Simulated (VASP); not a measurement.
# TaRu (P4/mmm) in VASP: a series of runs

TaRu is run at these levels: PBEsol; tasks: single point.

Program: VASP 6.6.1. These are calculated values, not measurements. Logs are shortened: lines on timing, memory, paths and dates and some standing lists are left out, and cuts for length are marked.

### 1 The cell of the first run

The structure is tetragonal, space group P4/mmm (No. 123). The conventional cell has a = 2.830 Å, b = 2.830 Å, c = 3.170 Å, α = 90.00°, β = 90.00°, γ = 90.00°. Ta (site symmetry 4/mmm) has 8 Ru at 2.55 Å and 6 Ta at 2.83 to 3.17 Å within 3.4 Å. Ru (site symmetry 4/mmm) has 8 Ta at 2.55 Å and 6 Ru at 2.83 to 3.17 Å within 3.4 Å.

### 2 Single point, PBEsol, collinear spin, ferromagnetic start (12.69 Å³/atom)

File INCAR:

```
ALGO = Normal ; EDIFF = 1E-7
ENCUT = 520 ; GGA = PS
ISIF = 2 ; ISMEAR = 0
ISPIN = 2 ; LASPH = T
LCHARG = F ; LMAXMIX = 4
LORBIT = 11 ; LREAL = F
LWAVE = F ; MAGMOM = 0 0.9
NBANDS = 24 ; NELM = 150
NUPDOWN = 0.9 ; PREC = Accurate
SIGMA = 0.15
```

File KPOINTS:

```
k-points
0
Gamma
  16 16 14
```

File POSCAR:

```
TaRu
1.0
    2.8299186167      0.0000000000      0.0000000000
    0.0000000000      2.8299186167      0.0000000000
    0.0000000000      0.0000000000      3.1704054690
Ta Ru
1 1
Direct
    0.5000000000      0.5000000000      0.5000000000
    0.0000000000      0.0000000000      0.0000000000
```

Potentials or basis: VASP PAW PBE potentials, release 64 (Ta_pv, Ru_pv).

Launch:

```
$ cat potpaw_PBE.64/Ta_pv/POTCAR potpaw_PBE.64/Ru_pv/POTCAR > POTCAR
$ mpirun -np 1 vasp_std > vasp.out
```

OUTCAR:

```text
EDIFF = 1E-7
   ENCUT = 520
   GGA = PS
   ISIF = 2
   ISMEAR = 0
   ISPIN = 2
   LASPH = T
   LORBIT = 11
   LREAL = F
   NELM = 150
   NUPDOWN = 0.9
   PREC = Accurate

 ion  position               nearest neighbor table
   1  0.500  0.500  0.500-   2 2.55   2 2.55   2 2.55   2 2.55   2 2.55   2 2.55   2 2.55   2 2.55

   2  0.000  0.000  0.000-   1 2.55   1 2.55   1 2.55   1 2.55   1 2.55   1 2.55   1 2.55   1 2.55

  LATTYP: Found a simple tetragonal cell.
 ALAT       =     2.8299186167
 C/A-ratio  =     1.1203168354

  Lattice vectors:

 A1 = (   2.8299186167,   0.0000000000,   0.0000000000)
 A2 = (   0.0000000000,   2.8299186167,   0.0000000000)
 A3 = (   0.0000000000,   0.0000000000,   3.1704054690)

Analysis of symmetry for initial positions (statically):
=====================================================================
 Subroutine PRICEL returns:
 Original cell was already a primitive cell.

 Routine SETGRP: Setting up the symmetry group for a
 simple tetragonal supercell.

 Subroutine GETGRP returns: Found 16 space group operations
 (whereof 16 operations were pure point group operations)
 out of a pool of 16 trial point group operations.

The static configuration has the point symmetry D_4h.

Analysis of symmetry for dynamics (positions and initial velocities):
=====================================================================
 Subroutine PRICEL returns:
 Original cell was already a primitive cell.

 Routine SETGRP: Setting up the symmetry group for a
 simple tetragonal supercell.

 Subroutine GETGRP returns: Found 16 space group operations
 (whereof 16 operations were pure point group operations)
 out of a pool of 16 trial point group operations.

The dynamic configuration has the point symmetry D_4h.

Analysis of structural, dynamic, and magnetic symmetry:
=====================================================================
 Subroutine PRICEL returns:
 Original cell was already a primitive cell.

 Routine SETGRP: Setting up the symmetry group for a
 simple tetragonal supercell.

 Subroutine GETGRP returns: Found 16 space group operations
 (whereof 16 operations were pure point group operations)
 out of a pool of 16 trial point group operations.

The overall configuration has the point symmetry D_4h.

 Subroutine INISYM returns: Found 16 space group operations
 (whereof 16 operations are pure point group operations),
 and found     1 'primitive' translations

----------------------------------------------------------------------------------------

                                     Primitive cell

  volume of cell :      25.3900

  direct lattice vectors                    reciprocal lattice vectors
     2.829918617  0.000000000  0.000000000     0.353367052  0.000000000  0.000000000
     0.000000000  2.829918617  0.000000000     0.000000000  0.353367052  0.000000000
     0.000000000  0.000000000  3.170405469     0.000000000  0.000000000  0.315417069

  length of vectors
     2.829918617  2.829918617  3.170405469     0.353367052  0.353367052  0.315417069

  position of ions in fractional coordinates (direct lattice)
     0.500000000  0.500000000  0.500000000
     0.000000000  0.000000000  0.000000000

  ion indices of the primitive-cell ions
   primitive index   ion index
                 1           1
                 2           2

----------------------------------------------------------------------------------------

 KPOINTS: k-points

Automatic generation of k-mesh.
 Grid dimensions read from file:
 generate k-points for:   16   16   14

 Generating k-lattice:

  Cartesian coordinates                     Fractional coordinates (reciprocal lattice)
     0.022085441  0.000000000  0.000000000     0.062500000  0.000000000  0.000000000
     0.000000000  0.022085441  0.000000000     0.000000000  0.062500000  0.000000000
     0.000000000  0.000000000  0.022529791     0.000000000  0.000000000  0.071428571

  Length of vectors
     0.022085441  0.022085441  0.022529791

  Shift w.r.t. Gamma in fractional coordinates (k-lattice)
     0.000000000  0.000000000  0.000000000

 Subroutine IBZKPT returns following result:
 ===========================================

 Found    360 irreducible k-points:

 Following reciprocal coordinates:
            Coordinates               Weight
  0.000000  0.000000  0.000000      1.000000
  0.062500  0.000000  0.000000      4.000000
  0.125000  0.000000  0.000000      4.000000
  0.187500  0.000000  0.000000      4.000000
  0.250000  0.000000  0.000000      4.000000
  0.312500  0.000000  0.000000      4.000000
[... 16 lines left out ...]
  0.437500  0.125000  0.000000      8.000000
  0.500000  0.125000  0.000000      4.000000
 [... further k-points ...]
   k-points           NKPTS =    360   k-points in BZ     NKDIM =    360   number of bands    NBANDS=     24
   number of dos      NEDOS =    301   number of ions     NIONS =      2
   total plane-waves  NPLWV =  13824
   dimension x,y,z NGX =    24 NGY =   24 NGZ =   24
   dimension x,y,z NGXF=    48 NGYF=   48 NGZF=   48
   ions per type =               1   1
   NGX,Y,Z   is equivalent  to a cutoff of  14.10, 14.10, 12.58 a.u.
   NGXF,Y,Z  is equivalent  to a cutoff of  28.20, 28.20, 25.17 a.u.
 SYSTEM =  unknown system
   PREC   = accura    normal or accurate (medium, high low for compatibility)
   ISTART =      0    job   : 0-new  1-cont  2-samecut
   ICHARG =      2    charge: 1-file 2-atom 10-const
   ISPIN  =      2    spin polarized calculation?
   LNONCOLLINEAR =      F non collinear calculations
   LSORBIT =      F    spin-orbit coupling
   LASPH  =      T    aspherical Exc in radial PAW
   ENCUT  =  520.0 eV  38.22 Ry    6.18 a.u.   5.26  5.26  5.89*2*pi/ulx,y,z
   NELM   =    150;   NELMIN=  2; NELMDL= -5     # of ELM steps
   EDIFF  = 0.1E-06   stopping-criterion for ELM
   LREAL  =      F    real-space projection
   EDIFFG = 0.1E-05   stopping-criterion for IOM
   NSW    =      0    number of steps for IOM
   IBRION =     -1    ionic relax: 0-MD 1-quasi-New 2-CG
   NFREE  =      0    steps in history (QN), initial steepest desc. (CG)
   ISIF   =      2    stress and relaxation
   ISYM   =      2    0-nonsym 1-usesym 2-fastsym
   POTIM  = 0.5000    time-step for ionic-motion
   TEBEG  =    0.0;   TEEND  =   0.0 temperature during run
   PSTRESS=    0.0 pullay stress
   NELECT =      25.0000    total number of electrons
   NUPDOWN=       0.9000    fix difference up-down
   EMIN   =  10.00;   EMAX   =-10.00  energy-range for DOS
   EFERMI =   0.00;   METHOD = LEGACY
   ISMEAR =     0;   SIGMA  =   0.15  broadening in eV -4-tet -1-fermi 0-gaus
   EFERMI_NEDOS =   21; number of points for ismear=-14 and -15
   IALGO  =     38    algorithm
   IMIX   =      4    mixing-type and parameters
     AMIX     =   0.40;   BMIX     =  1.00
     AMIX_MAG =   1.60;   BMIX_MAG =  1.00
  volume/ion in A,a.u.               =      12.69        85.67
  Fermi-wavevector in a.u.,A,eV,Ry     =   1.628673  3.077746 36.090490  2.652576
  Thomas-Fermi vector in A             =   2.721265
   LORBIT       =     11    0 simple, 1 ext, 2 COOP (PROOUT), +10 PAW based schemes
   GGA     = PS    functional components
   LHFCALC =     F    Hartree Fock is set to
   AEXX    =    0.0000 exact exchange contribution
   IVDW    =     0    specifies the selected vdW correction
   LEPSILON=     F    determine dielectric tensor
   LRPA    =     F    only Hartree local field effects (RPA)
 spin polarized calculation
 Gauss-broadening in eV      SIGMA  =   0.15
  energy-cutoff  :      520.00
  volume of cell :       25.39
 maximum number of plane-waves:       704
 NGX is ok and might be reduce to    24
   NGX = 11   NGY = 11   NGZ = 11

 number of electron      24.9999995 magnetization       0.8999999

 Free energy of the ion-electron system (eV)
  ---------------------------------------------------
  ext. energy  EPLUGINS =         0.00000000
  ---------------------------------------------------
  free energy    TOTEN  =       -21.89037742 eV

  energy without entropy =      -21.87594452  energy(sigma->0) =      -21.88316097

 E-fermi :  11.6839     XC(G=0): -14.6637

 val. band max:       12.5786210076   @ k =   0.1250   0.0625   0.0000
 cond. band min:      11.6851529491   @ k =   0.3750   0.0000   0.5000
 fundamental gap:     -0.8934680585
 Fermi energy:        12.5920200384

 spin component 1

 k-point     1 :       0.0000    0.0000    0.0000
  band No.  band energies     occupation
      1     -31.3146      1.00000
      2     -31.0615      1.00000
      3     -31.0615      1.00000
      4     -22.2140      1.00000
      5     -21.9342      1.00000
      6     -21.9342      1.00000
[... 16 lines left out ...]
     23      26.7401      0.00000
     24      29.1965      0.00000
[... 598 lines left out ...]
      2     -31.2197      1.00000
      3     -31.0667      1.00000
      4     -22.9513      1.00000
      5     -22.2373      1.00000
      6     -22.0408      1.00000
[... 16 lines left out ...]
     23      30.1982      0.00000
     24      32.0209      0.00000

 [... further k-points ...]

 spin component 2

 k-point     1 :       0.0000    0.0000    0.0000
  band No.  band energies     occupation
      1     -30.9937      1.00000
      2     -30.7903      1.00000
      3     -30.7903      1.00000
      4     -22.0164      1.00000
      5     -21.7174      1.00000
      6     -21.7174      1.00000
[... 16 lines left out ...]
     23      27.0335      0.00000
     24      29.4431      0.00000
[... 598 lines left out ...]
      2     -30.8978      1.00000
      3     -30.7952      1.00000
      4     -22.7176      1.00000
      5     -22.0415      1.00000
      6     -21.8222      1.00000
[... 16 lines left out ...]
     23      30.5325      0.00000
     24      32.2935      0.00000

 [... further k-points ...]

------------------------ aborting loop because EDIFF is reached ----------------------------------------

  FORCE on cell =-STRESS in cart. coord.  units (eV):
  Direction    XX          YY          ZZ          XY          YZ          ZX
  --------------------------------------------------------------------------------------
  -------------------------------------------------------------------------------------
  Total       13.4659503     13.4659503     13.4543704      0.0000000      0.0000000     -0.0000000
  in kB      849.7377057    849.7377057    849.0069833      0.0000000      0.0000000     -0.0000000
  external PRESSURE =     849.4941316 kB  Pullay stress =       0.0000000 kB

 VOLUME and BASIS-vectors are now :
 -----------------------------------------------------------------------------
  energy-cutoff  :      520.00
  volume of cell :       25.39
      direct lattice vectors                 reciprocal lattice vectors
     2.829918617  0.000000000  0.000000000     0.353367052  0.000000000  0.000000000
     0.000000000  2.829918617  0.000000000     0.000000000  0.353367052  0.000000000
     0.000000000  0.000000000  3.170405469     0.000000000  0.000000000  0.315417069

 POSITION                                       TOTAL-FORCE (eV/Angst)
 -----------------------------------------------------------------------------------
      1.41496      1.41496      1.58520         0.000000      0.000000      0.000000
      0.00000      0.00000      0.00000         0.000000      0.000000      0.000000
 -----------------------------------------------------------------------------------
    total drift:                                0.000000      0.000000     -0.000000

  FREE ENERGIE OF THE ION-ELECTRON SYSTEM (eV)
  ---------------------------------------------------
  free  energy   TOTEN  =       -21.8903774233 eV

  energy  without entropy=      -21.8759445210  energy(sigma->0) =      -21.88316097

 total charge

# of ion       s       p       d       tot
------------------------------------------
    1        0.447   6.306   2.645   9.398
    2        0.490   6.395   6.355  13.239
--------------------------------------------------
tot          0.936  12.701   9.000  22.637

 magnetization (x)

# of ion       s       p       d       tot
------------------------------------------
    1        0.009   0.024   0.333   0.365
    2        0.016   0.043   0.344   0.403
--------------------------------------------------
tot          0.024   0.066   0.677   0.768
```

It took 2.2 min on 1 thread of Intel Xeon Platinum 8559C (Emerald Rapids), shared host; peak memory 0.42 GiB.

Results:

```
Free energy                                           : -21.8904 eV
Pressure                                              : 84.9 GPa
Net moment                                            : 0.90 μB per cell
Site moments                                          : Ta +0.36; Ru +0.40 μB
Valence electrons inside the program's atomic spheres : Ta 9.40; Ru 13.24
```

Caveat: the cell stands under pressure; the PAW data sets were made with another functional, which shifts forces and pressure a little; spin-orbit coupling is left out, which moves the levels of the heavy elements; the total moment is fixed, so each spin has its own Fermi level.

### 3 Single point, PBEsol, collinear spin, ferromagnetic start (14.79 Å³/atom)

This run uses another cell than the first one, of 14.79 Å³/atom.

File INCAR:

```
PREC = Accurate
ENCUT = 520
EDIFF = 1E-7
ISMEAR = 0
SIGMA = 0.15
LREAL = False
LASPH = True
NELM = 150
ALGO = Fast
ISIF = 2
LWAVE = False
LCHARG = False
ISPIN = 2
MAGMOM = 0 1.05
LORBIT = 11
NUPDOWN = 1.05
LMAXMIX = 4
GGA = PS
NBANDS = 24
```

File KPOINTS:

```
regular mesh
0
Gamma
  16 16 14
```

File POSCAR:

```
TaRu
1.0
    2.9773975094      0.0000000000      0.0000000000
    0.0000000000      2.9773975094      0.0000000000
    0.0000000000      0.0000000000      3.3356285553
Ta Ru
1 1
Direct
    0.5000000000      0.5000000000      0.5000000000
    0.0000000000      0.0000000000      0.0000000000
```

Potentials or basis: VASP PAW PBE potentials, release 64 (Ta_pv, Ru_pv).

Launch:

```
$ cat potpaw_PBE.64/Ta_pv/POTCAR potpaw_PBE.64/Ru_pv/POTCAR > POTCAR
$ mpirun -np 1 vasp_std > vasp.out
```

OUTCAR:

```text
PREC = Accurate
   ENCUT = 520
   EDIFF = 1E-7
   ISMEAR = 0
   LREAL = False
   LASPH = True
   NELM = 150
   ISIF = 2
   ISPIN = 2
   LORBIT = 11
   NUPDOWN = 1.05
   GGA = PS

 ion  position               nearest neighbor table
   1  0.500  0.500  0.500-   2 2.69   2 2.69   2 2.69   2 2.69   2 2.69   2 2.69   2 2.69   2 2.69

   2  0.000  0.000  0.000-   1 2.69   1 2.69   1 2.69   1 2.69   1 2.69   1 2.69   1 2.69   1 2.69

  LATTYP: Found a simple tetragonal cell.
 ALAT       =     2.9773975094
 C/A-ratio  =     1.1203168353

[... 1515 lines left out ...]
  external PRESSURE =     158.8536814 kB  Pullay stress =       0.0000000 kB

 VOLUME and BASIS-vectors are now :
 -----------------------------------------------------------------------------
  energy-cutoff  :      520.00
  volume of cell :       29.57
      direct lattice vectors                 reciprocal lattice vectors
     2.977397509  0.000000000  0.000000000     0.335863786  0.000000000  0.000000000
     0.000000000  2.977397509  0.000000000     0.000000000  0.335863786  0.000000000
     0.000000000  0.000000000  3.335628555     0.000000000  0.000000000  0.299793572

 POSITION                                       TOTAL-FORCE (eV/Angst)
 -----------------------------------------------------------------------------------
      1.48870      1.48870      1.66781         0.000000      0.000000      0.000000
      0.00000      0.00000      0.00000         0.000000      0.000000      0.000000
 -----------------------------------------------------------------------------------
    total drift:                                0.000000      0.000000     -0.000000

  FREE ENERGIE OF THE ION-ELECTRON SYSTEM (eV)
  ---------------------------------------------------
  free  energy   TOTEN  =       -23.0296922799 eV

  energy  without entropy=      -23.0146428925  energy(sigma->0) =      -23.02216759

 total charge

# of ion       s       p       d       tot
------------------------------------------
    1        0.397   6.237   2.363   8.996
    2        0.423   6.311   6.132  12.865
--------------------------------------------------
tot          0.820  12.547   8.495  21.862

 magnetization (x)

# of ion       s       p       d       tot
------------------------------------------
    1        0.008   0.021   0.360   0.389
    2        0.015   0.037   0.428   0.480
--------------------------------------------------
tot          0.023   0.058   0.788   0.869
```

OSZICAR:

```text
N       E                     dE             d eps       ncg     rms          rms(c)
DAV:   1     0.234155330474E+03    0.23416E+03   -0.13485E+04 34576   0.109E+03
DAV:   2    -0.182881937503E+02   -0.25244E+03   -0.24407E+03 39504   0.356E+02
DAV:   3    -0.241096200107E+02   -0.58214E+01   -0.57938E+01 42888   0.562E+01
DAV:   4    -0.241321656803E+02   -0.22546E-01   -0.22541E-01 37904   0.379E+00
DAV:   5    -0.241323113153E+02   -0.14563E-03   -0.14563E-03 40576   0.288E-01    0.217E+01
RMM:   6    -0.233288744048E+02    0.80344E+00   -0.12707E+00 35664   0.763E+00    0.916E+00
RMM:   7    -0.232423248883E+02    0.86550E-01   -0.49855E-01 37775   0.392E+00    0.600E+00
RMM:   8    -0.230316364444E+02    0.21069E+00   -0.27582E-01 38382   0.339E+00    0.927E-01
RMM:   9    -0.230307494243E+02    0.88702E-03   -0.10567E-02 41974   0.781E-01    0.535E-01
RMM:  10    -0.230297185944E+02    0.10308E-02   -0.10367E-03 43612   0.268E-01    0.176E-01
RMM:  11    -0.230296902436E+02    0.28351E-04   -0.29191E-04 43385   0.140E-01    0.404E-02
RMM:  12    -0.230296929442E+02   -0.27007E-05   -0.28897E-05 43857   0.463E-02    0.173E-02
RMM:  13    -0.230296929895E+02   -0.45298E-07   -0.48819E-06 44280   0.188E-02    0.688E-03
RMM:  14    -0.230296926611E+02    0.32844E-06   -0.10784E-06 41281   0.838E-03    0.264E-03
RMM:  15    -0.230296923762E+02    0.28494E-06   -0.23555E-07 32504   0.376E-03    0.947E-04
RMM:  16    -0.230296922799E+02    0.96224E-07   -0.43026E-08 26651   0.141E-03
   1 F= -.23029692E+02 E0= -.23022168E+02  d E =-.150494E-01  mag=     1.0500
```

stdout:

```text
POSCAR found type information on POSCAR TaRu
 POSCAR found :  2 types and       2 ions
 scaLAPACK will be used
 -----------------------------------------------------------------------------
|                                                                             |
[... 30 lines left out ...]
WARNING in EDDRMM: call to ZHEGV failed, returncode =   8  4     24
 num prob  num prob WARNING in EDDRMM: call to ZHEGV failed, returncode =   6  3     21
WARNING in EDDRMM: call to ZHEGV failed, returncode =   6  3     21
 num prob WARNING in EDDRMM: call to ZHEGV failed, returncode =   6  3     19
WARNING in EDDRMM: call to ZHEGV failed, returncode =   6  3     19
 num prob WARNING in EDDRMM: call to ZHEGV failed, returncode =   8  4     20
 num prob  num prob RMM:  16    -0.230296922799E+02    0.96224E-07   -0.43026E-08 26651   0.141E-03
```

Wall time 2.8 min (1 thread of Intel Xeon 6975P-C (Granite Rapids), shared host); peak memory 0.46 GiB.

What came out:

```
Free energy                                           : -23.0297 eV
Pressure                                              : 15.9 GPa
Net moment                                            : 1.05 μB per cell
Site moments                                          : Ta +0.39; Ru +0.48 μB
Valence electrons inside the program's atomic spheres : Ta 9.00; Ru 12.87
```

Caveat: the cell stands under pressure; the PAW data sets were made with another functional, which shifts forces and pressure a little; spin-orbit coupling is left out, which moves the levels of the heavy elements; the total moment is fixed, so each spin has its own Fermi level.

(Continued in part 2 of 2.)
